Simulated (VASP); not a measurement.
# NbRh (P4/mmm) in VASP: notebook, part 2 of 2

VASP 6.6.1.

### 3 Single point, PBEsol+D3(BJ)

This run uses another cell than the first one, of 16.00 Å³/atom, 1.020 times its volume.

File INCAR:

```
PREC = Accurate ; ENCUT = 520
EDIFF = 1E-6 ; ISMEAR = -1
SIGMA = 0.15 ; LREAL = F
LASPH = T ; NELM = 60
ALGO = Normal ; ISIF = 2
LWAVE = F ; LCHARG = F
GGA = PS ; IVDW = 12
NBANDS = 21
```

File KPOINTS:

```
Automatic mesh
0
Gamma
  8 8 6
```

File POSCAR:

```
NbRh
1.0
    2.8793990257      0.0000000000      0.0000000000
    0.0000000000      2.8793990257      0.0000000000
    0.0000000000      0.0000000000      3.8591241692
Nb Rh
1 1
Direct
    0.0000000000      0.0000000000      0.0000000000
    0.5000000000      0.5000000000      0.5000000000
```

Potentials or basis: VASP PAW PBE potentials, release 64 (Nb_sv, Rh_pv).

Started as:

```console
$ cat potpaw_PBE.64/Nb_sv/POTCAR potpaw_PBE.64/Rh_pv/POTCAR > POTCAR
$ mpirun -np 1 vasp_std > vasp.out
```

OUTCAR:

```text
PREC = Accurate
   ENCUT = 520
   EDIFF = 1E-6
   ISMEAR = -1
   LREAL = F
   LASPH = T
   NELM = 60
   ISIF = 2
   GGA = PS
   IVDW = 12
 IVDW          = 12

 ion  position               nearest neighbor table
   1  0.000  0.000  0.000-   2 2.81   2 2.81   2 2.81   2 2.81   2 2.81   2 2.81   2 2.81   2 2.81

   2  0.500  0.500  0.500-   1 2.81   1 2.81   1 2.81   1 2.81   1 2.81   1 2.81   1 2.81   1 2.81

  LATTYP: Found a simple tetragonal cell.
 ALAT       =     2.8793990257
 C/A-ratio  =     1.3402533427

  Lattice vectors:

 A1 = (   2.8793990257,   0.0000000000,   0.0000000000)
 A2 = (   0.0000000000,   2.8793990257,   0.0000000000)
 A3 = (   0.0000000000,   0.0000000000,   3.8591241692)

Analysis of symmetry for initial positions (statically):
=====================================================================
 Subroutine PRICEL returns:
 Original cell was already a primitive cell.

 Routine SETGRP: Setting up the symmetry group for a
 simple tetragonal supercell.

 Subroutine GETGRP returns: Found 16 space group operations
 (whereof 16 operations were pure point group operations)
 out of a pool of 16 trial point group operations.

The static configuration has the point symmetry D_4h.

Analysis of symmetry for dynamics (positions and initial velocities):
=====================================================================
 Subroutine PRICEL returns:
 Original cell was already a primitive cell.

 Routine SETGRP: Setting up the symmetry group for a
 simple tetragonal supercell.

 Subroutine GETGRP returns: Found 16 space group operations
 (whereof 16 operations were pure point group operations)
 out of a pool of 16 trial point group operations.

The dynamic configuration has the point symmetry D_4h.

 Subroutine INISYM returns: Found 16 space group operations
 (whereof 16 operations are pure point group operations),
 and found     1 'primitive' translations

----------------------------------------------------------------------------------------

                                     Primitive cell

  volume of cell :      31.9958

  direct lattice vectors                    reciprocal lattice vectors
     2.879399026  0.000000000  0.000000000     0.347294693  0.000000000  0.000000000
     0.000000000  2.879399026  0.000000000     0.000000000  0.347294693  0.000000000
     0.000000000  0.000000000  3.859124169     0.000000000  0.000000000  0.259126153

  length of vectors
     2.879399026  2.879399026  3.859124169     0.347294693  0.347294693  0.259126153

  position of ions in fractional coordinates (direct lattice)
     0.000000000  0.000000000  0.000000000
     0.500000000  0.500000000  0.500000000

  ion indices of the primitive-cell ions
   primitive index   ion index
                 1           1
                 2           2

----------------------------------------------------------------------------------------

 KPOINTS: Automatic mesh

Automatic generation of k-mesh.
 Grid dimensions read from file:
 generate k-points for:    8    8    6

 Generating k-lattice:

  Cartesian coordinates                     Fractional coordinates (reciprocal lattice)
     0.043411837  0.000000000  0.000000000     0.125000000  0.000000000  0.000000000
     0.000000000  0.043411837  0.000000000     0.000000000  0.125000000  0.000000000
     0.000000000  0.000000000  0.043187692     0.000000000  0.000000000  0.166666667

  Length of vectors
     0.043411837  0.043411837  0.043187692

  Shift w.r.t. Gamma in fractional coordinates (k-lattice)
     0.000000000  0.000000000  0.000000000

 Subroutine IBZKPT returns following result:
 ===========================================

 Found     60 irreducible k-points:

 Following reciprocal coordinates:
            Coordinates               Weight
  0.000000  0.000000  0.000000      1.000000
  0.125000  0.000000  0.000000      4.000000
  0.250000  0.000000  0.000000      4.000000
  0.375000  0.000000  0.000000      4.000000
  0.500000  0.000000  0.000000      2.000000
  0.125000  0.125000  0.000000      4.000000
[... 16 lines left out ...]
  0.375000  0.125000  0.166667     16.000000
  0.500000  0.125000  0.166667      8.000000
 [... further k-points ...]
   k-points           NKPTS =     60   k-points in BZ     NKDIM =     60   number of bands    NBANDS=     21
   number of dos      NEDOS =    301   number of ions     NIONS =      2
   total plane-waves  NPLWV =  17280
   dimension x,y,z NGX =    24 NGY =   24 NGZ =   30
   dimension x,y,z NGXF=    48 NGYF=   48 NGZF=   60
   ions per type =               1   1
   NGX,Y,Z   is equivalent  to a cutoff of  13.86, 13.86, 12.92 a.u.
   NGXF,Y,Z  is equivalent  to a cutoff of  27.71, 27.71, 25.85 a.u.
 SYSTEM =  unknown system
   PREC   = accura    normal or accurate (medium, high low for compatibility)
   ISTART =      0    job   : 0-new  1-cont  2-samecut
   ICHARG =      2    charge: 1-file 2-atom 10-const
   ISPIN  =      1    spin polarized calculation?
   LNONCOLLINEAR =      F non collinear calculations
   LSORBIT =      F    spin-orbit coupling
   LASPH  =      T    aspherical Exc in radial PAW
   ENCUT  =  520.0 eV  38.22 Ry    6.18 a.u.   5.35  5.35  7.18*2*pi/ulx,y,z
   NELM   =     60;   NELMIN=  2; NELMDL= -5     # of ELM steps
   EDIFF  = 0.1E-05   stopping-criterion for ELM
   LREAL  =      F    real-space projection
   EDIFFG = 0.1E-04   stopping-criterion for IOM
   NSW    =      0    number of steps for IOM
   IBRION =     -1    ionic relax: 0-MD 1-quasi-New 2-CG
   NFREE  =      0    steps in history (QN), initial steepest desc. (CG)
   ISIF   =      2    stress and relaxation
   ISYM   =      2    0-nonsym 1-usesym 2-fastsym
   POTIM  = 0.5000    time-step for ionic-motion
   TEBEG  =    0.0;   TEEND  =   0.0 temperature during run
   PSTRESS=    0.0 pullay stress
   NELECT =      28.0000    total number of electrons
   NUPDOWN=      -1.0000    fix difference up-down
   EMIN   =  10.00;   EMAX   =-10.00  energy-range for DOS
   EFERMI =   0.00;   METHOD = LEGACY
   ISMEAR =    -1;   SIGMA  =   0.15  broadening in eV -4-tet -1-fermi 0-gaus
   EFERMI_NEDOS =   21; number of points for ismear=-14 and -15
   IALGO  =     38    algorithm
   IMIX   =      4    mixing-type and parameters
     AMIX     =   0.40;   BMIX     =  1.00
     AMIX_MAG =   1.60;   BMIX_MAG =  1.00
  volume/ion in A,a.u.               =      16.00       107.96
  Fermi-wavevector in a.u.,A,eV,Ry     =   1.565898  2.959117 33.361965  2.452035
  Thomas-Fermi vector in A             =   2.668306
   LORBIT       =      0    0 simple, 1 ext, 2 COOP (PROOUT), +10 PAW based schemes
   GGA     = PS    functional components
   LHFCALC =     F    Hartree Fock is set to
   AEXX    =    0.0000 exact exchange contribution
   IVDW    =    12    specifies the selected vdW correction
   LEPSILON=     F    determine dielectric tensor
   LRPA    =     F    only Hartree local field effects (RPA)
 non-spin polarized calculation
  energy-cutoff  :      520.00
  volume of cell :       32.00
 maximum number of plane-waves:       886
 NGX is ok and might be reduce to    24
   NGX = 11   NGY = 11   NGZ = 15

 number of electron      28.0000006 magnetization

 Free energy of the ion-electron system (eV)
  ---------------------------------------------------
  ext. energy  EPLUGINS =         0.00000000
  ---------------------------------------------------
  free energy    TOTEN  =       -19.97238174 eV

  energy without entropy =      -19.83922532  energy(sigma->0) =      -19.90580353

 E-fermi :  11.3732     XC(G=0): -13.2791

 val. band max:       11.3490842250   @ k =   0.3750   0.1250   0.1667
 cond. band min:      11.3954454441   @ k =   0.3750   0.1250   0.0000
 fundamental gap:      0.0463612191
 Fermi energy:        11.3731865876

 k-point     1 :       0.0000    0.0000    0.0000
  band No.  band energies     occupation
      1     -43.4794      2.00000
      2     -34.9860      2.00000
      3     -34.7921      2.00000
      4     -34.7921      2.00000
      5     -19.5630      2.00000
      6     -19.0734      2.00000
[... 13 lines left out ...]
     20      23.0395      0.00000
     21      23.0395      0.00000
[... 529 lines left out ...]
 k-point    24 :       0.5000    0.1250    0.1667
  band No.  band energies     occupation
      1     -43.3684      2.00000
      2     -34.9822      2.00000
      3     -34.9611      2.00000
      4     -34.8032      2.00000
      5     -19.9415      2.00000
      6     -19.4820      2.00000
[... 13 lines left out ...]
     20      22.3452      0.00000
     21      23.5207      0.00000

 [... further k-points ...]

------------------------ aborting loop because EDIFF is reached ----------------------------------------

 Edisp (eV)   -1.34737

 E8    (eV) :    -0.9358

  FORCE on cell =-STRESS in cart. coord.  units (eV):
  Direction    XX          YY          ZZ          XY          YZ          ZX
  --------------------------------------------------------------------------------------
  -------------------------------------------------------------------------------------
  Total      -3.27187    -3.27187    -3.17399     0.00000     0.00000     0.00000
  in kB    -163.83789  -163.83789  -158.93666     0.00000     0.00000     0.00000
  external pressure =     -162.20 kB  Pullay stress =        0.00 kB

 VOLUME and BASIS-vectors are now :
 -----------------------------------------------------------------------------
  energy-cutoff  :      520.00
  volume of cell :       32.00
      direct lattice vectors                 reciprocal lattice vectors
     2.879399026  0.000000000  0.000000000     0.347294693  0.000000000  0.000000000
     0.000000000  2.879399026  0.000000000     0.000000000  0.347294693  0.000000000
     0.000000000  0.000000000  3.859124169     0.000000000  0.000000000  0.259126153

 POSITION                                       TOTAL-FORCE (eV/Angst)
 -----------------------------------------------------------------------------------
      0.00000      0.00000      0.00000         0.000000      0.000000      0.000000
      1.43970      1.43970      1.92956         0.000000      0.000000      0.000000
 -----------------------------------------------------------------------------------
    total drift:                                0.000000      0.000000     -0.000000

  FREE ENERGIE OF THE ION-ELECTRON SYSTEM (eV)
  ---------------------------------------------------
  free  energy   TOTEN  =       -21.3197530711 eV

  energy  without entropy=      -21.1865966495  energy(sigma->0) =      -21.25317486
```

stdout:

```text
POSCAR found type information on POSCAR NbRh
 POSCAR found :  2 types and       2 ions
 scaLAPACK will be used
 -----------------------------------------------------------------------------
|                                                                             |
|                                                                             |
|     You enforced a specific xc type in the INCAR file but a different       |
|     I HOPE YOU KNOW WHAT YOU ARE DOING!                                     |
|                                                                             |
 -----------------------------------------------------------------------------

 LDA part: xc-table for (Slater+PW92), standard interpolation
 POSCAR, INCAR and KPOINTS ok, starting setup
 FFT: planning ... GRIDC
 FFT: planning ... GRID_SOFT
 FFT: planning ... GRID
 WAVECAR not read
 entering main loop
```

It took 32 s on 1 thread of Intel Xeon 6975P-C, shared host; peak memory 0.18 GiB.

Results:

```yaml
Free_energy: -21.3198 eV
Pressure: -16.2 GPa
Band_gap_on_the_k_mesh: zero (band 14 reaches 14.55 eV, above the bottom of band 15 at 10.11 eV)
Dispersion_energy_per_atom: -0.674 eV
```

Caveat: three body term missing; the PAW data sets were made with another functional, which shifts forces and pressure a little; pairwise dispersion overbinds metals, which lowers pressure and volume.

### 4 Single point, PBEsol+D3(BJ)

This run uses another cell than the first one, of 16.31 Å³/atom, 1.039 times its volume.

File INCAR:

```
SYSTEM = NbRh
ALGO = Normal
EDIFF = 1E-6
ENCUT = 520
GGA = PS
ISIF = 2
ISMEAR = -1
IVDW = 12
LASPH = .True.
LCHARG = .False.
LREAL = .False.
LWAVE = .False.
NBANDS = 21
NELM = 100
PREC = Accurate
SIGMA = 0.15
```

File KPOINTS:

```
k-points
0
Gamma
  8 8 6
  0 0 0
```

File POSCAR:

```
NbRh
1.0
    2.8977396413      0.0000000000      0.0000000000
    0.0000000000      2.8977396413      0.0000000000
    0.0000000000      0.0000000000      3.8837052406
Nb Rh
1 1
Direct
    0.0000000000      0.0000000000      0.0000000000
    0.5000000000      0.5000000000      0.5000000000
```

Started as:

```console
$ cat potpaw_PBE.64/Nb_sv/POTCAR potpaw_PBE.64/Rh_pv/POTCAR > POTCAR
$ mpirun -np 1 vasp_std > vasp.out
```

Wall time 29 s (1 thread of Intel Xeon 6975P-C, shared host); peak memory 0.18 GiB.

The run converged. Its results:

```
Free energy                : -21.2516 eV
Pressure                   : -19.6 GPa
Band gap on the k mesh     : zero (band 14 reaches 14.19 eV, above the bottom of band 15 at 9.85 eV)
Dispersion energy per atom : -0.661 eV
```

Stress tensor (GPa, compression positive):
```
-19.68   0.00   0.00
  0.00 -19.68   0.00
  0.00   0.00 -19.47
```

Levels at points of the mesh, in eV from the Fermi level:
| k point | band 11 | band 12 | band 13 | band 14 | band 15 | band 16 | band 17 | band 18 |
| --- | --- | --- | --- | --- | --- | --- | --- | --- |
| (0.00, 0.00, 0.00) | -2.12 | -2.12 | -0.86 | -0.67 | 1.09 | 3.84 | 3.84 | 4.08 |
| (0.50, 0.00, 0.00) | -2.92 | -1.69 | -1.48 | -1.31 | -1.23 | 1.19 | 2.29 | 2.64 |
| (0.50, 0.50, 0.00) | -4.56 | 0.44 | 1.24 | 3.11 | 3.11 | 3.40 | 3.40 | 3.56 |
| (0.00, 0.00, 0.50) | -2.26 | -1.47 | -1.46 | -1.46 | -0.51 | 1.20 | 1.81 | 1.81 |
| (0.50, 0.00, 0.50) | -2.24 | -2.23 | -0.38 | 0.89 | 0.96 | 1.39 | 2.96 | 3.83 |
| (0.50, 0.50, 0.50) | -3.01 | -1.80 | -1.80 | -1.24 | 0.45 | 2.55 | 5.59 | 8.12 |

Caveat: three body term missing; the PAW data sets were made with another functional, which shifts forces and pressure a little; pairwise dispersion overbinds metals, which lowers pressure and volume.

### 5 Overview

| cell | gap on the mesh (eV) | pressure (GPa) |
| --- | --- | --- |
| a = 2.861, b = 2.861, c = 3.834 Å, 2 atoms | none | -12.4 |
| a = 2.879, b = 2.879, c = 3.859 Å, 2 atoms | none | -16.2 |
| a = 2.898, b = 2.898, c = 3.884 Å, 2 atoms | none | -19.6 |

Alike in all rows: task single point; level PBEsol+D3(BJ); potentials or basis VASP PAW PBE potentials, release 64 (Nb_sv, Rh_pv); no spin polarisation; k mesh 8 × 8 × 6; cutoff (eV) 520; smearing fermi-dirac 0.15 eV.

Caveats: three body term missing; the PAW data sets were made with another functional, which shifts forces and pressure a little; pairwise dispersion overbinds metals, which lowers pressure and volume.

Absolute energies hang on the potentials; compare differences alone.
